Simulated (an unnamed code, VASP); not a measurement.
# CrTe in two plane-wave programs, part 2 of 2

One calculation is typed for both programs; each brings its own data sets and cutoff. How far apart do they land? The cell is taken from a series of VASP runs on this material, whose earlier steps may have relaxed, scaled or displaced it; both programs get it as it stands.

VASP 6.6.1 and the unnamed code.

So far: The starting structure; VASP: single point, HSE06.

## 3. The unnamed code: single point, HSE06

Level of this step: the unnamed code beside VASP: Kohn-Sham DFT, plane waves, HSE06 (unnamed code).

The unnamed code runs on its default PAW (the set named soft_2) files.

The same cell, functional, mesh and smearing now go to the unnamed code, which takes its cutoff from its data sets.

input.yaml

```yaml
crystal:
  lattice:
    - [3.981, 0.0, 0.0]
    - [-1.9905, 3.4476471325, 0.0]
    - [0.0, 0.0, 6.211]
  atoms:
    - { symbol: Te, position: [0.6666666667, 0.3333333333, 0.75] }
    - { symbol: Te, position: [0.3333333333, 0.6666666667, 0.25] }
    - { symbol: Cr, position: [0.0, 0.0, 0.5], spin: 3.0 }
    - { symbol: Cr, position: [0.0, 0.0, 0.0], spin: 3.0 }
hamiltonian:
  xc: { exchange: pbe, correlation: pbe, exx: { coeff: 0.25, omega: 0.2 } }
  pseudopotentials: { kind: paw }
magnetization:
  spin_polarized: true
kpoints:
  mp_grid: { grid: [7, 7, 4] }
scf:
  occupations: { method: methfessel_paxton, width: 0.15 }
  n_extra_bands: 10
output:
  forces: true
  stress: true
  eigenvalues: true
```

Run with:

```sh
> dft run input.yaml --threads 4 --pin off --max-ram 9216MiB --backend cpu --events-out ev --progress --plain --runs-dir out
```

Numbers of over 12 decimals in the logs are rounded to 6 here.

The program printed:

```text
Warning: output.stress: scf.convergence.dr2_threshold = 1e-7 eV (the SCF's general default) is looser than the 4e-10 eV advised for a printed stress (1e-10 eV for each atom of the cell: 4). What an SCF threshold leaves in a stress goes as its square root, and in the free energy as the threshold itself, and one threshold admits the most on a small cell: [figures from the program's tests cut] Set scf.convergence.dr2_threshold to 4e-10 eV or tighter. The threshold is an SCF's pass mark: one that does not reach it within its budget of iterations ends unconverged, or closes short of it on a stop that the run arms, and scf.convergence.dr2_threshold's page says what that costs each kind of run
Warning: output.stress: scf.exx.energy_threshold = 1e-6 eV is looser than the 4e-8 eV advised for a stress under a hybrid functional (1e-8 eV for each atom of the cell: 4). Every SCF of the exchange loop can meet its threshold on dr2 while the loop round them stops early: no threshold on dr2 bounds what that leaves in the stress. Set scf.exx.energy_threshold to 4e-8 eV or tighter. The threshold is the loop's pass mark: a loop that does not reach it within its budget of cycles ends unconverged, and scf.exx.energy_threshold's page has the law
scf.n_extra_bands = 10 over 30 filled bands (N_el = 60.0): the run solves 40 bands
Engine: dft, aarch64-unknown-linux-gnu
Pseudopotentials: kind: paw
Pseudopotential: Te, paw, valence charge 16, recommended cutoff 420 eV (normal), Te.paw
Pseudopotential: Cr, paw, valence charge 14, recommended cutoff 420 eV (normal), Cr.paw
Functional definition: unnamed
  parameter a_1 = 0.25
  parameter omega_1 = 0.2/angstrom
  exchange = pbe_x + (-a_1)*pbe_x_sr(omega_1) + a_1*exact_x_sr(omega_1)
  correlation = pbe_c
Crystal: 4 atoms, lattice volume = 85.246 Å³
Basis set: ecut = 420 eV, 1701 PW (Γ), exchange–correlation on 54×54×90 points (8 copies of the dense FFT grid, shifted against one another)
Bands: 40, of which v1, the nominal top of the filled ones, is band 30 counted from 1 (29 counted from 0)
Symmetry: 24 space group operations
Space group: P63/mmc (ITA 194), of the structure as read, at distance tolerance 4.4e-5 Å
Magnetic group: BNS 194.263 (UNI 1493), of the structure as read, at distance tolerance 4.4e-5 Å
k-points: 24 of 196
Non-local potential: Te, projectors of the file, l = 0: 2, l = 1: 2, l = 2: 2, l = 3: 2
Non-local potential: Cr, projectors of the file, l = 0: 3, l = 1: 2, l = 2: 3, l = 3: 1
PAW form: soft (Blöchl's): semilocal exchange-correlation on the pseudo side does not see the compensation charge
PAW frozen core: Te, regenerated for the run's functional, and the local potential with it (the file was generated under x = pbe(κ = 0.804, μ = 0.219515), c = pbe(β = 0.066725))
PAW frozen core: Cr, regenerated for the run's functional, and the local potential with it (the file was generated under x = pbe(κ = 0.804, μ = 0.219515), c = pbe(β = 0.066725))
PAW one-centre angular grid: Te, 590 points (default); XC on 64 Gauss nodes
PAW one-centre angular grid: Cr, 590 points (default); XC on 64 Gauss nodes
Initial density: superposition of atomic densities (chi_scale 0.1, normalization cell)
Starting moments: Σ|m| = 6 μB on 2 of 4 sites
Initial wavefunctions: pseudopotential atomic-orbital guess
Functional: x = pbe(κ = 0.804, μ = 0.219515), c = pbe(β = 0.066725), warm-up for x = pbe(κ = 0.804, μ = 0.219515) + 0.25 (exact − pbe) at short range (hse, ω = 0.2 Å⁻¹), c = pbe(β = 0.066725)
iter 1 solved again at ethr=1.20e-2 eV; its pass at ethr=1.00e-1 eV (dr2=7.20e0 eV) is discarded
SCF iter   1: F=—  HF=-20715.917434 eV  |F-HF|=—  |Δ(HF+E_count)|=         —  Δρ=6.87e-2 (↑6.87e-2 ↓2.74e-2)  dr2=7.27e0  dr2_m=6.87e-1  M=6.098 μB ∫|m|=6.213 μB  β_m=1.00  ethr=1.20e-2  ⟨swp⟩=2.9  Hψ=9259  notcnv=0
preconditioner: auto → Kerker (q_TF=auto, 2.573 Å⁻¹)  [metal: Δε(μ)=0.029 eV  Ē_g=7.621 eV  σ=0.150 eV  W_gap=0.16  n_scr=22 (ndim 8)  ℏωp=19.7 eV  f_vac=0.000  D(μ)=3.05/eV (n_scr^D=22)]
spin=Collinear: Kerker preconditioning applied to the charge; magnetization (m = ρ↑ − ρ↓) channel mixes plain (no charge-response kernel on spin).
SCF iter   2: F=—  HF=-20715.519044 eV  |F-HF|=—  |Δ(HF+E_count)|=   3.98e-1  S|Δr|=    0.00e0  Δρ=2.85e-2 (↑1.38e-2 ↓2.85e-2)  dr2=7.80e-1  dr2_m=2.34e-1  M=6.560 μB ∫|m|=6.872 μB  β_m=1.00  ethr=1.20e-2  ⟨swp⟩=3.2  Hψ=4227  notcnv=0
preconditioner: auto → none  [insulator: Δε(μ)=0.099 eV  Ē_g=7.442 eV  σ=0.150 eV  W_gap=0.52  n_scr=22 (ndim 8)  ℏωp=19.7 eV  f_vac=0.000  D(μ)=2.52/eV (n_scr^D=22)]
SCF iter   3: F=—  HF=-20715.288931 eV  |F-HF|=—  |Δ(HF+E_count)|=   2.30e-1  S|Δr|=    0.00e0  Δρ=1.23e-2 (↑1.23e-2 ↓9.87e-3)  dr2=8.77e-2  dr2_m=5.94e-2  M=6.786 μB ∫|m|=7.196 μB  β_m=1.00  ethr=1.30e-3  ⟨swp⟩=4.4  Hψ=4696  notcnv=0  defer=9
SCF iter   4: F=—  HF=-20715.250136 eV  |F-HF|=—  |Δ(HF+E_count)|=   3.88e-2  S|Δr|=    0.00e0  Δρ=3.74e-3 (↑1.47e-3 ↓3.74e-3)  dr2=2.04e-2  dr2_m=2.42e-3  M=6.900 μB ∫|m|=7.315 μB  β_m=1.00  ethr=1.46e-4  ⟨swp⟩=3.3  Hψ=4591  notcnv=0  defer=2
[...]
preconditioner: auto → none  [insulator: Δε(μ)=0.096 eV  Ē_g=9.760 eV  σ=0.150 eV  W_gap=0.51  n_scr=22 (ndim 8)  ℏωp=19.7 eV  f_vac=0.000  D(μ)=0.95/eV (n_scr^D=2)]
SCF iter   2: F=—  HF=-20723.767745 eV  |F-HF|=—  |Δ(HF+E_count)|=   1.36e-5  S|Δr|=    0.00e0  Δρ=5.70e-5 (↑5.70e-5 ↓4.72e-5)  dr2=1.34e-6  dr2_m=1.56e-6  M=8.001 μB ∫|m|=8.818 μB  β_m=0.48  ethr=6.56e-9  ⟨swp⟩=4.1  Hψ=5775  notcnv=0  defer=1
SCF iter   3: F=—  HF=-20723.767746 eV  |F-HF|=—  |Δ(HF+E_count)|=   1.37e-6  S|Δr|=    0.00e0  Δρ=2.04e-5 (↑2.04e-5 ↓1.76e-5)  dr2=1.92e-7  dr2_m=2.33e-7  M=8.001 μB ∫|m|=8.817 μB  β_m=0.50  ethr=2.17e-9  ⟨swp⟩=3.9  Hψ=4780  notcnv=0  defer=10
SCF iter   4: F=—  HF=-20723.767746 eV  |F-HF|=—  |Δ(HF+E_count)|=   2.73e-7  S|Δr|=    0.00e0  Δρ=8.18e-6 (↑8.18e-6 ↓5.59e-6)  dr2=3.25e-8  dr2_m=3.10e-8  M=8.001 μB ∫|m|=8.817 μB  β_m=0.62  ethr=2.95e-10  ⟨swp⟩=3.9  Hψ=4584  notcnv=0  defer=11
SCF iter   5: F=-20723.767746 eV  HF=-20723.767746 eV  |F-HF|=6.65e-9  |Δ(HF+E_count)|=   4.42e-8  S|Δr|=    0.00e0  Δρ=3.43e-6 (↑3.43e-6 ↓2.51e-6)  dr2=2.04e-9  dr2_m=6.40e-9  M=8.001 μB ∫|m|=8.817 μB  ethr=4.39e-11  ⟨swp⟩=4.2  Hψ=5402  notcnv=0  defer=10
SCF 3 converged in 5 iterations: F = -20723.767746 eV  dr2 = 2.04e-9
  Residual-converged pass: ⟨swp⟩=2.2  Hψ=3121  notcnv=0  max |occ|·‖R‖ = 2.4e-6 eV (tolerance 2.4e-6 eV)  dr2=2.05e-9  dr2_m=6.40e-9  dr2_onsite=2.83e-9  max |Δocc| = 1.7e-12
  greatest PAW one-centre occupation: 1.001 electrons in one spin orbital (limit 2), on the Cr atom at site 2 (counted from 0), in its partial waves of l = 1
hybrid outer 2: dexx = +8.825e-6 eV, tail = 3.16e-7 eV, Δε = 1.48e-2 eV (about 4.27e-4 eV left of the loop's levels)
Exchange kernel: α = 0.2500, screened, ω = 0.2000 Å⁻¹, Wigner–Seitz truncation, v(0) = 1130.8586 eV·Å³, q-mesh 7×7×4, nearest image of the exchange supercell L = 24.84 Å, pair-density grid 24×24×30, without the augmentation charges, whose exchange is taken in its separable form by FFT convolution over the k-point mesh (sized by the pseudopotential files, 24×24×45 at the most), smooth part of the exact exchange by density-matrix convolution
Frozen-core exchange: fock
SCF iter   1: F=—  HF=-20723.767744 eV  |F-HF|=—  |Δ(HF+E_count)|=         —  Δρ=6.42e-6 (↑6.42e-6 ↓2.79e-6)  dr2=3.85e-8  dr2_m=1.23e-8  M=8.001 μB ∫|m|=8.817 μB  β_m=0.30  ethr=2.63e-9  ⟨swp⟩=5.8  Hψ=4960  notcnv=0
preconditioner: auto → none  [insulator: Δε(μ)=0.096 eV  Ē_g=9.760 eV  σ=0.150 eV  W_gap=0.51  n_scr=22 (ndim 8)  ℏωp=19.7 eV  f_vac=0.000  D(μ)=0.94/eV (n_scr^D=2)]
SCF iter   2: F=—  HF=-20723.767745 eV  |F-HF|=—  |Δ(HF+E_count)|=   1.39e-7  S|Δr|=    0.00e0  Δρ=4.22e-6 (↑4.22e-6 ↓1.80e-6)  dr2=6.15e-9  dr2_m=6.48e-9  M=8.001 μB ∫|m|=8.817 μB  β_m=0.40  ethr=5.70e-11  ⟨swp⟩=4.0  Hψ=4182  notcnv=0  defer=18
SCF iter   3: F=-20723.767744 eV  HF=-20723.767745 eV  |F-HF|=1.92e-9  |Δ(HF+E_count)|=   2.66e-9  S|Δr|=    0.00e0  Δρ=2.17e-6 (↑2.17e-6 ↓1.02e-6)  dr2=2.91e-9  dr2_m=1.34e-9  M=8.001 μB ∫|m|=8.817 μB  ethr=1.00e-11  ⟨swp⟩=4.0  Hψ=4567  notcnv=0  defer=16
SCF 4 converged in 3 iterations: F = -20723.767744 eV  dr2 = 2.91e-9
  Residual-converged pass: ⟨swp⟩=2.0  Hψ=3064  notcnv=0  max |occ|·‖R‖ = 2.2e-6 eV (tolerance 2.4e-6 eV)  dr2=2.90e-9  dr2_m=1.36e-9  dr2_onsite=1.58e-9  max |Δocc| = 1.2e-12
hybrid outer 3: dexx = +1.776e-8 eV, tail = 1.19e-8 eV, Δε = 5.56e-4 eV (about 7.57e-5 eV left of the loop's levels), ΔF = 2.31e-18 eV/Å (tail 5.50e-19)
this state was not tested for a lower state beside it, because the functional holds exact exchange (a hybrid, or Hartree-Fock), whose exchange loop this test does not read (fock_operator); the stability check (scf.self_checks: high) cannot read this state: a pseudopotential is PAW: the check reads norm-conserving sets alone
hybrid SCF converged: 3 outer / 15 inner (+15 warm-up), last move |dexx| = 1.78e-8 eV, tail = 1.19e-8 eV
Magnetization: 8.0013 μB (34.0006 up, 25.9994 down)
Absolute magnetization: 8.8280 μB (∫|ρ↑−ρ↓|, with the PAW one-centre terms)
Spin contamination: 0.3312 ħ² per cell (⟨S²⟩ above its minimum at these occupations)
Per-site moments (μB) at R_I (Å): [(-0.159073, 1.144182), (-0.159073, 1.144182), (3.828191, 1.144182), (3.828191, 1.144182)]
Free energy (F): -20723.767744 eV
Frozen-core exchange: fock
Harris-Foulkes:  -20723.767744 eV  (|F-HF|=1.92e-9)
Internal energy: -20723.768844 eV  (E = F + TS)
E sigma→0 (E₀):  -20723.768019 eV
Entropy (-TS):   0.001100 eV (0.275 meV/atom)
Fermi energy:    13.284808 eV
--- Per-component energies (eV) ---
  E_band       = -988.273695
  E_kinetic    = 1055.437690
  E_local      = -5279.421121  (includes V_loc(G=0)·N_el)
  E_nonlocal   = -447.647404
  E_hartree    = 2827.948012
  E_xc         = -422.448563
  E_vxc        = -448.818801  (∫ρ·V_xc dr)
  E_exx        = -206.251423  (= α·E_x^exact, valence–valence)
  E_paw        = -11639.061361  (= ΣΔE_a)
  E_vpaw       = -1111.219963  (= ΣTr[D̂ρ^β])
  E_aug_tail   = 0.000349  (compensation charges beyond the density's cutoff)
  E_ewald      = -6611.581683
  E_core_change = -0.743341  (= ΣΔE_core)
  E_smearing   = 0.001100  (= −TS)
  E_closure    = 0.000001  (closes the sum)
  Σ components = -20723.767744   (vs F -20723.767744, Δ=0.00e0)
--- Forces (eV/Å), atoms counted from 1 ---
  atom   1  Te    -0.00000000     0.00000000     0.00000000
  atom   2  Te     0.00000000    -0.00000000    -0.00000000
  atom   3  Cr     0.00000000    -0.00000000     0.00000000
  atom   4  Cr     0.00000000     0.00000000    -0.00000000
  max |Σ_I F_I| component: 4.21e-30 eV/Å
--- Stress (GPa, compression-positive) ---
        8.773756      -0.000000      -0.000000
        0.000000       8.773756       0.000000
       -0.000000       0.000000       8.452516
  P = ⅓ Tr σ = 8.6667 GPa (86.667 kbar)
--- Band table (eV; the first three rows and the last of 48) ---
  k-point 0 ↑: bands = [... 26 lower, 9.9487, 9.9487, 11.0370, 11.0370, 11.7437, 12.0125, 12.0125, 12.8377, ... 6 higher]
  k-point 1 ↑: bands = [... 26 lower, 9.7185, 9.7185, 10.4465, 10.4465, 11.3839, 11.7009, 12.9736, 12.9736, ... 6 higher]
  k-point 2 ↑: bands = [... 26 lower, 9.9997, 9.9997, 9.9997, 9.9997, 10.9053, 10.9053, 14.2420, 14.2420, ... 6 higher]
  k-point 23 ↓: bands = [... 26 lower, 15.5538, 15.5538, 16.4083, 16.4083, 17.1629, 17.1629, 17.4932, 17.4932, ... 6 higher]
```

Run time: 2.2 min. Hardware: 4 threads of Arm Neoverse V2, shared host; peak memory 3.2 GiB.

The column dr2 measures how far the density is from self-consistency, as an energy; F and HF (Harris–Foulkes) agree once it is small.

The run ends at a pressure of 8.67 GPa.

## 4. Side by side

Known differences besides the potentials themselves: exact exchange at q = 0 is treated differently, which shows on coarse meshes; VASP keeps PBE cores, the unnamed code makes them for the functional; the data sets hold 60 valence electrons in the unnamed code (default PAW (the set named soft_2) files) and 36 in VASP; the cutoff is 420 eV in the unnamed code and 400 eV in VASP; VASP takes a coarser grid for exact exchange (PRECFOCK = Fast); site moments are counted in spheres of each program's own size. Total energies have different zeros and are not compared.

Both answers:

| quantity | unnamed code | VASP | difference |
| --- | --- | --- | --- |
| total moment (μB) | 8.00 | 8.00 | 0.00 |
| moment on Cr3 (μB) | 3.83 | 3.87 | -0.05 |
| moment on Cr4 (μB) | 3.83 | 3.87 | -0.05 |
| moment on Te1 (μB) | -0.16 | -0.20 | +0.04 |
| moment on Te2 (μB) | -0.16 | -0.20 | +0.04 |

## 5. Outcome

```yaml
difference_in_total_moment_single_point_hse06: 0.0016 μB
```

**Reading.** The difference in total moment is 0.0016 μB (single point, HSE06). Such differences can come from data sets, numerical settings and the points named under the comparisons, not from the functional's error against experiment.

[Lines on the potential files, build, host, timing and source positions are cut from VASP's logs without a mark.]

[Logs are printed without paths, hosts, clocks, repeated set-up lines and the standing remarks that a program may print on its own settings, such as how far it seeks lower states.]

[Hosts, paths, dates, database ids (printed as entryN), source tags and the programs' standing remarks are cut or masked in the printed files.]
